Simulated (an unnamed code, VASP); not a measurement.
# Ir (fcc): VASP beside the unnamed code

Wanted: the spread between two codes on one cell, functional and k mesh. The cell is taken from a series of runs on this material, whose earlier steps may have relaxed, scaled, displaced or heated it; both programs get it as it stands.

Program: the unnamed code. Level of theory: plane waves, with VASP 6.6.1 beside it; B3LYP. Results are calculated unless marked as measured.

## Step 1: The structure

Symmetry: Fm-3m, No. 225, cubic system. The conventional cell has a = 3.830 Å, b = 3.830 Å, c = 3.830 Å, α = 90.00°, β = 90.00°, γ = 90.00°. Nearest to Ir lie 12 Ir at 2.71 Å.

## Step 2: unnamed code: single point, B3LYP

The unnamed code runs on its PAW soft_1 files.

A single point takes one fixed geometry, so differences don't come from the geometry; what else differs is listed under the comparison.

input.yaml reads:

```yaml
crystal:
  lattice:
    - [0.0, 1.9149845018, 1.9149845018]
    - [1.9149845018, 0.0, 1.9149845018]
    - [1.9149845018, 1.9149845018, 0.0]
  atoms:
    - { symbol: Ir, position: [0.0, 0.0, 0.0] }
basis:
  ecutwfc: 420
  xc_grid: 2
hamiltonian:
  xc: b3lyp
  pseudopotentials: { kind: paw, paw: { folder: soft_1 } }
kpoints:
  mp_grid: { grid: [10, 10, 10] }
scf:
  occupations: { method: fermi_dirac, width: 0.05 }
  max_iter: 150
output:
  forces: true
  stress: true
checkpoint:
  write: "../Ir.b3lyp.run"
  compress: false
  write_wavefunctions: false
  write_every: 100000
```

On the command line:

```
$ dft run input.yaml --threads 8 --pin off --max-ram 13189MiB --backend cpu --events-out ev --progress --plain --runs-dir out
```

Numbers of over 12 decimals in the logs are rounded to 6 here.

What it wrote:

```text
Warning: output.stress: scf.convergence.dr2_threshold = 1e-7 eV (the SCF's general default) is looser than the 1e-10 eV advised for a printed stress (1e-10 eV for each atom of the cell: 1). What an SCF threshold leaves in a stress goes as its square root, and in the free energy as the threshold itself, and one threshold admits the most on a small cell: [figures from the program's tests cut] Set scf.convergence.dr2_threshold to 1e-10 eV or tighter. The threshold is an SCF's pass mark: one that does not reach it within its budget of iterations ends unconverged, or closes short of it on a stop that the run arms, and scf.convergence.dr2_threshold's page says what that costs each kind of run
Warning: output.stress: scf.exx.energy_threshold = 1e-6 eV is looser than the 1e-8 eV advised for a stress under a hybrid functional (1e-8 eV for each atom of the cell: 1). Every SCF of the exchange loop can meet its threshold on dr2 while the loop round them stops early: no threshold on dr2 bounds what that leaves in the stress. Set scf.exx.energy_threshold to 1e-8 eV or tighter. The threshold is the loop's pass mark: a loop that does not reach it within its budget of cycles ends unconverged, and scf.exx.energy_threshold's page has the law
Engine: dft, x86_64-unknown-linux-gnu
Pseudopotentials: kind: paw
Pseudopotential: Ir, paw, valence charge 17, recommended cutoff 420 eV (normal), soft_1/Ir.paw
Functional definition: B3LYP
  parameter a0 = 0.2
  parameter ax = 0.72
  parameter ac = 0.81
  exchange = (1 - a0 - ax)*slater_x + ax*b88_x + a0*exact_x
  correlation = (1 - ac)*vwn_rpa_c + ac*lyp_c
Crystal: 1 atoms, lattice volume = 14.045 Å³
Basis set: ecut = 420 eV, 283 PW (Γ), exchange–correlation on 40×40×40 points (8 copies of the dense FFT grid, shifted against one another)
Bands: 13, of which v1, the nominal top of the filled ones, is band 9 counted from 1 (8 counted from 0)
Symmetry: 48 space group operations
Space group: Fm-3m (ITA 225), of the structure as read, at distance tolerance 2.4e-5 Å
k-points: 47 of 1000
Non-local potential: Ir, projectors of the file, l = 0: 3, l = 1: 2, l = 2: 2, l = 3: 1
PAW form: soft (Blöchl's): semilocal exchange-correlation on the pseudo side does not see the compensation charge
PAW frozen core: Ir, regenerated for the run's functional, and the local potential with it (the file was generated under x = pbe(κ = 0.804, μ = 0.219515), c = pbe(β = 0.066725))
PAW one-centre angular grid: Ir, 590 points (default); XC on 64 Gauss nodes
Initial density: superposition of atomic densities (chi_scale 0.1, normalization cell)
Initial wavefunctions: pseudopotential atomic-orbital guess
Functional: x = 0.1 slater + 0.9 b88, c = 0.19 vwn_rpa + 0.81 lyp, warm-up for x = 0.08 slater + 0.72 b88 + 0.2 exact, c = 0.19 vwn_rpa + 0.81 lyp
iter 1 solved again at ethr=9.42e-4 eV; its pass at ethr=1.00e-1 eV (dr2=1.60e-1 eV) is discarded
SCF iter   1: F=—  HF=-11950.630015 eV  |F-HF|=—  |Δ(HF+E_count)|=         —  Δρ=4.44e-2  dr2=1.61e-1  ethr=9.42e-4  ⟨swp⟩=3.0  Hψ=3204  notcnv=0
preconditioner: auto → none  [metal: Δε(μ)=0.007 eV  Ē_g=14.378 eV  σ=0.050 eV  W_gap=0.04  n_scr=0 (ndim 8)  ℏωp=29.7 eV  f_vac=0.000  D(μ)=1.04/eV (n_scr^D=14)]
iter 2 solved again at ethr=4.01e-5 eV; its pass at ethr=9.42e-4 eV (dr2=6.82e-3 eV) is discarded
SCF iter   2: F=—  HF=-11950.580970 eV  |F-HF|=—  |Δ(HF+E_count)|=   4.90e-2  Δρ=1.60e-2  dr2=6.86e-3  ethr=4.01e-5  ⟨swp⟩=2.0  Hψ=2644  notcnv=0
SCF iter   3: F=—  HF=-11950.580405 eV  |F-HF|=—  |Δ(HF+E_count)|=   5.65e-4  Δρ=7.45e-3  dr2=1.56e-3  ethr=4.01e-5  ⟨swp⟩=2.0  Hψ=1039  notcnv=0  defer=1
SCF iter   4: F=—  HF=-11950.580461 eV  |F-HF|=—  |Δ(HF+E_count)|=   5.57e-5  Δρ=2.18e-4  dr2=2.01e-6  ethr=9.17e-6  ⟨swp⟩=2.5  Hψ=1169  notcnv=0
SCF iter   5: F=—  HF=-11950.580465 eV  |F-HF|=—  |Δ(HF+E_count)|=   4.64e-6  Δρ=7.91e-5  dr2=5.06e-7  ethr=1.18e-8  ⟨swp⟩=4.0  Hψ=1571  notcnv=0
SCF iter   6: F=—  HF=-11950.580465 eV  |F-HF|=—  |Δ(HF+E_count)|=   1.00e-7  Δρ=5.52e-6  dr2=1.28e-9  ethr=2.98e-9  ⟨swp⟩=3.0  Hψ=1275  notcnv=0
SCF iter   7: F=-11950.580465 eV  HF=-11950.580465 eV  |F-HF|=9.09e-12  |Δ(HF+E_count)|=   1.95e-9  Δρ=8.91e-7  dr2=1.95e-11  ethr=7.53e-12  ⟨swp⟩=3.2  Hψ=1410  notcnv=0
SCF 1 converged in 7 iterations: F = -11950.580465 eV  dr2 = 1.95e-11
  greatest PAW one-centre occupation: 1.000 electrons in one spin orbital (limit 2), on the Ir atom at site 0 (counted from 0), in its partial waves of l = 0
Initial density: handed on by an earlier stage of this run
Initial wavefunctions: those handed on with the density
Functional: x = 0.08 slater + 0.72 b88 + 0.2 exact, c = 0.19 vwn_rpa + 0.81 lyp
Frozen-core exchange: fock
iter 1 solved again at ethr=2.08e-5 eV; its pass at ethr=1.00e-1 eV (dr2=3.53e-3 eV) is discarded
[...]
preconditioner: auto → none  [insulator: Δε(μ)=0.304 eV  Ē_g=16.205 eV  σ=0.050 eV  W_gap=0.66  n_scr=0 (ndim 8)  ℏωp=29.7 eV  f_vac=0.000  D(μ)=0.51/eV (n_scr^D=0)]
[...]
SCF 2 converged in 5 iterations: F = -11949.712973 eV  dr2 = 2.76e-8
hybrid outer 1: dexx = +6.935e-3 eV, tail = 4.85e-3 eV
Frozen-core exchange: fock
[...]
preconditioner: auto → none  [insulator: Δε(μ)=0.488 eV  Ē_g=16.219 eV  σ=0.050 eV  W_gap=0.51  n_scr=0 (ndim 8)  ℏωp=29.7 eV  f_vac=0.000  D(μ)=0.46/eV (n_scr^D=0)]
[...]
SCF 3 converged in 5 iterations: F = -11949.722763 eV  dr2 = 3.10e-9
  Residual-converged pass: ⟨swp⟩=3.0  Hψ=1251  notcnv=0  max |occ|·‖R‖ = 2.4e-6 eV (tolerance 2.4e-6 eV)  dr2=3.07e-9  dr2_onsite=1.83e-10  max |Δocc| = 5.2e-12
hybrid outer 2: dexx = +2.981e-3 eV, tail = 7.94e-3 eV, Δε = 2.17e-1 eV (about 3.62e-1 eV left of the loop's levels)
Frozen-core exchange: fock
[...]
preconditioner: auto → none  [insulator: Δε(μ)=0.338 eV  Ē_g=16.256 eV  σ=0.050 eV  W_gap=0.74  n_scr=0 (ndim 8)  ℏωp=29.7 eV  f_vac=0.000  D(μ)=0.19/eV (n_scr^D=0)]
SCF iter   2: F=—  HF=-11949.728143 eV  |F-HF|=—  |Δ(HF+E_count)|=   5.07e-5  Δρ=6.06e-5  dr2=1.82e-4  ethr=7.84e-7  ⟨swp⟩=2.0  Hψ=1020  notcnv=0
SCF iter   3: F=-11949.729388 eV  HF=-11949.729392 eV  |F-HF|=3.80e-6  |Δ(HF+E_count)|=   1.25e-3  Δρ=6.20e-4  dr2=1.93e-5  ethr=7.98e-10  ⟨swp⟩=4.7  Hψ=2003  notcnv=0
SCF 4 stopped early in 3 iterations: F = -11949.729388 eV  dr2 = 1.93e-5
hybrid outer 3: dexx = +1.380e-3 eV, tail = 5.27e-3 eV, Δε = 2.78e-1 eV (about 3.64e-2 eV left of the loop's levels)
Frozen-core exchange: fock
SCF iter   1: F=—  HF=-11949.729251 eV  |F-HF|=—  |Δ(HF+E_count)|=         —  Δρ=1.74e-4  dr2=5.22e-6  ethr=1.20e-6  ⟨swp⟩=2.1  Hψ=1227  notcnv=0
preconditioner: auto → none  [insulator: Δε(μ)=0.497 eV  Ē_g=16.260 eV  σ=0.050 eV  W_gap=0.75  n_scr=0 (ndim 8)  ℏωp=29.7 eV  f_vac=0.000  D(μ)=0.18/eV (n_scr^D=0)]
SCF iter   2: F=—  HF=-11949.729251 eV  |F-HF|=—  |Δ(HF+E_count)|=   2.27e-7  Δρ=1.32e-5  dr2=4.41e-6  ethr=4.46e-9  ⟨swp⟩=2.1  Hψ=1025  notcnv=0
SCF iter   3: F=—  HF=-11949.729426 eV  |F-HF|=—  |Δ(HF+E_count)|=   1.75e-4  Δρ=7.51e-5  dr2=3.25e-7  ethr=1.08e-10  ⟨swp⟩=4.0  Hψ=1606  notcnv=0
SCF iter   4: F=—  HF=-11949.729426 eV  |F-HF|=—  |Δ(HF+E_count)|=   6.50e-8  Δρ=5.93e-6  dr2=1.33e-7  ethr=1.08e-10  ⟨swp⟩=3.0  Hψ=1360  notcnv=0
SCF iter   5: F=—  HF=-11949.729426 eV  |F-HF|=—  |Δ(HF+E_count)|=   5.65e-7  Δρ=2.20e-5  dr2=2.67e-8  ethr=8.06e-12  ⟨swp⟩=4.0  Hψ=1654  notcnv=0
SCF iter   6: F=-11949.729426 eV  HF=-11949.729426 eV  |F-HF|=0.00e0  |Δ(HF+E_count)|=   4.89e-9  Δρ=3.37e-7  dr2=1.19e-8  ethr=8.06e-12  ⟨swp⟩=3.0  Hψ=1384  notcnv=0
SCF 5 converged in 6 iterations: F = -11949.729426 eV  dr2 = 1.19e-8
  Residual-converged pass: ⟨swp⟩=2.0  Hψ=879  notcnv=0  max |occ|·‖R‖ = 2.2e-6 eV (tolerance 2.4e-6 eV)  dr2=1.19e-8  dr2_onsite=4.49e-13  max |Δocc| = 1.2e-14
hybrid outer 4: dexx = +3.826e-6 eV, tail = 1.38e-5 eV, Δε = 8.25e-3 eV (about 5.54e-4 eV left of the loop's levels)
Frozen-core exchange: fock
SCF iter   1: F=—  HF=-11949.729426 eV  |F-HF|=—  |Δ(HF+E_count)|=         —  Δρ=7.06e-6  dr2=2.08e-9  ethr=8.47e-10  ⟨swp⟩=3.2  Hψ=1328  notcnv=0
preconditioner: auto → none  [insulator: Δε(μ)=0.501 eV  Ē_g=16.260 eV  σ=0.050 eV  W_gap=0.75  n_scr=0 (ndim 8)  ℏωp=29.7 eV  f_vac=0.000  D(μ)=0.18/eV (n_scr^D=0)]
SCF iter   2: F=-11949.729426 eV  HF=-11949.729426 eV  |F-HF|=1.82e-12  |Δ(HF+E_count)|=  3.80e-10  Δρ=4.30e-7  dr2=8.40e-10  ethr=6.83e-12  ⟨swp⟩=2.7  Hψ=1079  notcnv=0
SCF 6 converged in 2 iterations: F = -11949.729426 eV  dr2 = 8.40e-10
  Residual-converged pass: ⟨swp⟩=2.1  Hψ=975  notcnv=0  max |occ|·‖R‖ = 2.4e-6 eV (tolerance 2.4e-6 eV)  dr2=8.41e-10  dr2_onsite=1.36e-13  max |Δocc| = 1.7e-14
hybrid outer 5: dexx = +2.614e-9 eV, tail = 1.73e-9 eV, Δε = 1.79e-4 eV (about 9.29e-5 eV left of the loop's levels), ΔF = 2.16e-30 eV/Å (tail inf)
hybrid SCF converged: 5 outer / 21 inner (+7 warm-up), last move |dexx| = 2.61e-9 eV, tail = 1.73e-9 eV
Stability not checked: this state was not tested for a lower state beside it, because the functional holds exact exchange (a hybrid, or Hartree-Fock), whose exchange loop this test does not read (fock_operator; see scf.lower_state_search)
Free energy (F): -11949.729426 eV
Frozen-core exchange: fock
Harris-Foulkes:  -11949.729426 eV  (|F-HF|=1.82e-12)
Internal energy: -11949.728043 eV  (E = F + TS)
E sigma→0 (E₀):  -11949.728735 eV
Entropy (-TS):   -0.001384 eV (-1.384 meV/atom)
Fermi energy:    25.980780 eV
--- Per-component energies (eV) ---
  E_band       = -110.181478
  E_kinetic    = 542.173772
  E_local      = -1090.333100  (includes V_loc(G=0)·N_el)
  E_nonlocal   = 190.096305
  E_hartree    = 409.518914
  E_xc         = -187.525540
  E_vxc        = -207.879354  (∫ρ·V_xc dr)
  E_exx        = -51.295008  (= α·E_x^exact, valence–valence)
  E_paw        = -9269.868271  (= ΣΔE_a)
  E_vpaw       = -260.687255  (= ΣTr[D̂ρ^β])
  E_aug_tail   = 0.000323  (compensation charges beyond the density's cutoff)
  E_ewald      = -2490.867712
  E_core_change = -1.627725  (= ΣΔE_core)
  E_smearing   = -0.001384  (= −TS)
  E_closure    = 0.000000  (closes the sum)
  Σ components = -11949.729426   (vs F -11949.729426, Δ=0.00e0)
--- Forces (eV/Å), atoms counted from 1 ---
  atom   1  Ir     0.00000000    -0.00000000     0.00000000
  max |Σ_I F_I| component: 2.10e-30 eV/Å
--- Stress (GPa, compression-positive) ---
       16.182286       0.000000       0.000000
        0.000000      16.182286      -0.000000
       -0.000000       0.000000      16.182286
  P = ⅓ Tr σ = 16.1823 GPa (161.823 kbar)
--- Band table (eV; the first three rows and the last of 47) ---
  k-point 0: bands = [... 5 lower, 21.2712, 21.2712, 21.2712, 23.9342, 23.9342, 41.0062]
  k-point 1: bands = [... 5 lower, 21.0489, 21.4803, 21.4803, 23.8391, 23.8391, 41.7870]
  k-point 2: bands = [... 5 lower, 20.7487, 21.7545, 21.7545, 23.9807, 23.9807, 42.2520]
  k-point 46: bands = [... 5 lower, 19.3649, 21.5327, 23.8377, 28.2079, 35.0378, 35.5388]
  guard bands above this table: 2 of the run's 13 bands. The solve was not asked for them (output.publish_guard_bands: true or output.eigenvalues: true publishes all)
```

Run time: 6.7 s. Hardware: 8 threads of Intel Xeon Platinum 8581C at 2.10GHz (Emerald Rapids), shared host; peak memory 1.4 GiB.

The column dr2 measures how far the density is from self-consistency, as an energy; F and HF (Harris–Foulkes) agree once it is small.

The run ends at a pressure of 16.18 GPa.

[end of part 1 of 2]

[Lines on the potential files, build, host, timing and source positions are cut from VASP's logs without a mark.]

[Logs are printed without paths, hosts, clocks, repeated set-up lines and the standing remarks that a program may print on its own settings, such as how far it seeks lower states.]

[Hosts, paths, dates, database ids (printed as entryN), source tags and the programs' standing remarks are cut or masked in the printed files.]

[VASP runs that did not converge can be left out without a line of their own.]
